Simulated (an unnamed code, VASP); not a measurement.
**HfS2: VASP beside the unnamed code**

Aim: how closely do two programs agree when they are given the same cell, functional and k mesh?

Calculated with the unnamed code; plane waves, with VASP 6.6.1 beside it; single point at HSE06.

### Step 1. Set-up

The structure is trigonal, space group P-3m1 (No. 164). Conventional cell: a = 3.565 Å, b = 3.565 Å, c = 5.932 Å, α = 90.00°, β = 90.00°, γ = 120.00°. Hf has 6 S at 2.49 Å nearest. Nearest to S lie 3 Hf at 2.49 Å. Farther neighbours and most contacts between anions are not listed.

Structure file:

```cif
data_structure
_symmetry_space_group_name_H-M 'P 1'
_symmetry_Int_Tables_number 1
_cell_length_a 3.5654
_cell_length_b 3.5654
_cell_length_c 5.9319
_cell_angle_alpha 90.000
_cell_angle_beta 90.000
_cell_angle_gamma 120.000
_cell_volume 65.30
loop_
_atom_site_label
_atom_site_type_symbol
_atom_site_fract_x
_atom_site_fract_y
_atom_site_fract_z
_atom_site_occupancy
Hf1 Hf 0.00000 0.00000 0.00000 1
S2 S 0.33333 0.66667 0.23605 1
S3 S 0.66667 0.33333 0.76395 1
```

### Step 2. VASP: single point, HSE06

A single point gives forces, pressure and levels at one fixed geometry, so differences don't come from the geometry; what else differs is listed under the comparison.

Lines of VASP's logs that name or quote its potential files are left out.

File INCAR:

```
SYSTEM = HfS2
PREC = Accurate
ENCUT = 340
EDIFF = 1E-06
NELM = 100
ISMEAR = 0
SIGMA = 0.05
LREAL = .FALSE.
ALGO = Normal
LHFCALC = .TRUE.
AEXX = 0.25
GGA = PE
HFSCREEN = 0.2
LASPH = .TRUE.
NBANDS = 18
PRECFOCK = Fast
LWAVE = .FALSE.
LCHARG = .FALSE.
KPAR = 4
```

File POSCAR:

```
HfS2
1.0
    3.5653644711      0.0000000000      0.0000000000
   -1.7826822356      3.0876962057      0.0000000000
    0.0000000000      0.0000000000      5.9319448761
Hf S
1 2
Direct
    0.0000000000      0.0000000000      0.0000000000
    0.3333333333      0.6666666667      0.2360479500
    0.6666666667      0.3333333333      0.7639520500
```

File KPOINTS:

```
Automatic mesh
0
Gamma
4 4 3
0 0 0
```

Potentials, in the order of the species: Hf_sv_GW and S_GW (PBE family, release 64).

Run with:

```
mpirun -np 4 vasp_std
```

Numbers of over 12 decimals in the logs are rounded to 6 here.

The program printed:

```text
[banner, memory and clock lines left out]
running    4 mpi-ranks, on    1 nodes
 distrk:  each k-point on    1 cores,    4 groups
 distr:  one band on    1 cores,    1 groups

 POSCAR found type information on POSCAR HfS
 POSCAR found :  2 types and       3 ions
 LDA part: xc-table for (Slater+PW92), standard interpolation
 found WAVECAR, reading the header
 POSCAR, INCAR and KPOINTS ok, starting setup
 FFT: planning ... GRIDC
 FFT: planning ... GRID_SOFT
 FFT: planning ... GRID
 reading WAVECAR
 the WAVECAR file was read successfully
 initial charge from wavefunction
 entering main loop
       N       E                     dE             d eps       ncg     rms          rms(c)
DAV:   1    -0.296851838295E+02   -0.29685E+02   -0.16155E+00   326   0.795E+00    0.905E+01
DAV:   2    -0.296878797688E+02   -0.26959E-02   -0.40510E-02   356   0.143E+00    0.623E+01
DAV:   3    -0.296856483656E+02    0.22314E-02   -0.12836E-02   380   0.700E-01    0.412E+01
DAV:   4    -0.296854880942E+02    0.16027E-03   -0.19639E-03   400   0.310E-01    0.276E+01
DAV:   5    -0.296853434791E+02    0.14462E-03   -0.36897E-04   394   0.131E-01    0.176E+01
DAV:   6    -0.296853363885E+02    0.70906E-05   -0.13456E-04   396   0.717E-02    0.112E+01
DAV:   7    -0.296853413095E+02   -0.49210E-05   -0.23848E-05   406   0.314E-02    0.714E+00
DAV:   8    -0.296853450551E+02   -0.37456E-05   -0.65816E-06   378   0.161E-02    0.454E+00
DAV:   9    -0.296853484869E+02   -0.34318E-05   -0.19391E-06   364   0.831E-03    0.289E+00
DAV:  10    -0.296853501096E+02   -0.16227E-05   -0.32582E-07   202   0.392E-03    0.180E+00
DAV:  11    -0.296853512636E+02   -0.11540E-05   -0.20712E-07   188   0.315E-03    0.112E+00
DAV:  12    -0.296853520638E+02   -0.80013E-06   -0.14894E-07   184   0.228E-03
   1 F= -.29685352E+02 E0= -.29685352E+02  d E =-.111741E-29
```

From OUTCAR (step 2):

```text
ion  position               nearest neighbor table
   1  0.000  0.000  0.000-   2 2.49   3 2.49   3 2.49   2 2.49   3 2.49   2 2.49
   2  0.333  0.667  0.236-   1 2.49   1 2.49   1 2.49
   3  0.667  0.333  0.764-   1 2.49   1 2.49   1 2.49

  LATTYP: Found a hexagonal cell.
 ALAT       =     3.5653644711
 C/A-ratio  =     1.6637695597

 Subroutine GETGRP returns: Found 12 space group operations
 (whereof 12 operations were pure point group operations)

The static configuration has the point symmetry D_3d.

 Found      9 irreducible k-points:

   k-points           NKPTS =      9   k-points in BZ     NKDIM =     48   number of bands    NBANDS=     18

   dimension x,y,z NGX =    24 NGY =   24 NGZ =   36
   dimension x,y,z NGXF=    48 NGYF=   48 NGZF=   72

   ENCUT  =  340.0 eV  24.99 Ry    5.00 a.u.   5.36  5.36  8.92*2*pi/ulx,y,z

   NELECT =      24.0000    total number of electrons

 k-points in reciprocal lattice and weights: Automatic mesh
   0.00000000  0.00000000  0.00000000       0.021
   0.25000000 -0.00000000  0.00000000       0.125
   0.50000000 -0.00000000  0.00000000       0.062
   0.25000000  0.25000000  0.00000000       0.125
   0.00000000  0.00000000  0.33333333       0.042
   0.25000000 -0.00000000  0.33333333       0.125
   0.00000000  0.25000000  0.33333333       0.125
   0.50000000 -0.00000000  0.33333333       0.125
   0.25000000  0.25000000  0.33333333       0.250

  exchange ACFDT corr.  =         0.00000000  see jH, gK, PRB 81, 115126

 average (electrostatic) potential at core
       1 -80.6351       2 -85.0589       3 -85.0589

 E-fermi :   4.5889

 k-point     1 :       0.0000    0.0000    0.0000
  band No.  band energies     occupation
    ...
      8       0.9107      2.00000
      9       0.9107      2.00000
     10       4.1327      2.00000
     11       4.1945      2.00000
     12       4.1946      2.00000
     13       7.1529      0.00000
     14       7.1529      0.00000
     15       7.9748      0.00000
     16      11.1135      0.00000
     17      11.1269      0.00000
    ...

 k-point     2 :       0.2500   -0.0000    0.0000
  band No.  band energies     occupation
    ...
      8       0.3884      2.00000
      9       1.1949      2.00000
     10       1.2435      2.00000
     11       3.0780      2.00000
     12       3.7889      2.00000
     13       6.7705      0.00000
     14       8.6381      0.00000
     15       8.9343      0.00000
     16      10.9614      0.00000
     17      11.2783      0.00000
    ...

 k-point     3 :       0.5000   -0.0000    0.0000
  band No.  band energies     occupation
    ...
      8       0.8376      2.00000
      9       1.2855      2.00000
     10       1.3918      2.00000
     11       2.1260      2.00000
     12       2.7544      2.00000
     13       6.3201      0.00000
     14       9.5750      0.00000
     15       9.6183      0.00000
     16      11.8836      0.00000
     17      12.0103      0.00000
    ...

  energy-cutoff  :      340.00
  volume of cell :       65.30
      direct lattice vectors                 reciprocal lattice vectors
     3.565364471  0.000000000  0.000000000     0.280476234  0.161933029  0.000000000
    -1.782682236  3.087696206  0.000000000     0.000000000  0.323866059  0.000000000
     0.000000000  0.000000000  5.931944876     0.000000000  0.000000000  0.168578775

 POSITION                                       TOTAL-FORCE (eV/Angst)
 -----------------------------------------------------------------------------------
      0.00000      0.00000      0.00000         0.000000      0.000000      0.000000
     -0.00000      2.05846      1.40022         0.000000     -0.000000      0.809218
      1.78268      1.02923      4.53172        -0.000000      0.000000     -0.809218
 -----------------------------------------------------------------------------------
    total drift:                                0.000001     -0.000000      0.000000

  FREE ENERGIE OF THE ION-ELECTRON SYSTEM (eV)
  ---------------------------------------------------
  free  energy   TOTEN  =       -29.6853520638 eV

  energy  without entropy=      -29.6853520638  energy(sigma->0) =      -29.68535206

[... 3 further parts left out ...]
```

(Continued in part 2 of 2.)

[Lines on the potential files, build, host, timing and source positions are cut from VASP's logs without a mark.]

[Logs are printed without paths, hosts, clocks, repeated set-up lines and the standing remarks that a program may print on its own settings, such as how far it seeks lower states.]

[Hosts, paths, dates, database ids (printed as entryN), source tags and the programs' standing remarks are cut or masked in the printed files.]
